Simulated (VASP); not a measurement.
# Li3Au: single point with r2SCAN

Crystal: Li3Au.

```
Li Au
1.0
    -2.02605    2.02605    3.80107
     2.02605   -2.02605    3.80107
     2.02605    2.02605   -3.80107
Li Au
3 1
Direct
  0.75000 0.25000 0.50000
  0.25000 0.75000 0.50000
  0.50000 0.50000 0.00000
  0.00000 0.00000 0.00000
```

```json
{
  "Program": "VASP 6.6.1",
  "Task": "single point",
  "Functional": "r2SCAN",
  "Potentials or basis": "VASP PAW PBE potentials, release 64 (Li_sv, Au)",
  "Cutoff": "520 eV",
  "k mesh": "8 × 8 × 8",
  "Occupations": "fermi-dirac, width 0.2 eV",
  "Spin": "no spin polarisation"
}
```

```json
{"Band gap on the k mesh": "zero (bands 10 and 11 overlap by 3.77 eV)"}
```

Levels at points of the mesh, in eV from the Fermi level:
| k point | band 7 | band 8 | band 9 | band 10 | band 11 | band 12 | band 13 | band 14 |
| --- | --- | --- | --- | --- | --- | --- | --- | --- |
| (0.00, 0.00, 0.00) | -4.56 | -4.51 | -4.22 | 2.67 | 4.33 | 4.33 | 5.18 | 5.95 |
| (0.50, 0.00, 0.00) | -4.32 | -4.26 | -3.60 | -2.11 | 1.82 | 3.23 | 4.73 | 6.34 |
| (0.50, 0.50, 0.00) | -4.30 | -3.95 | -2.72 | -0.88 | -0.28 | -0.21 | 3.62 | 6.27 |
| (0.50, 0.50, 0.50) | -4.26 | -4.18 | -3.96 | -2.31 | 1.49 | 1.49 | 5.59 | 8.50 |

Run time: 6.8 min on 1 thread of Intel Xeon 8259CL, with other jobs on the host, peak memory 0.25 GiB.

Caveat: spin-orbit coupling is left out, which moves the levels of the heavy elements.
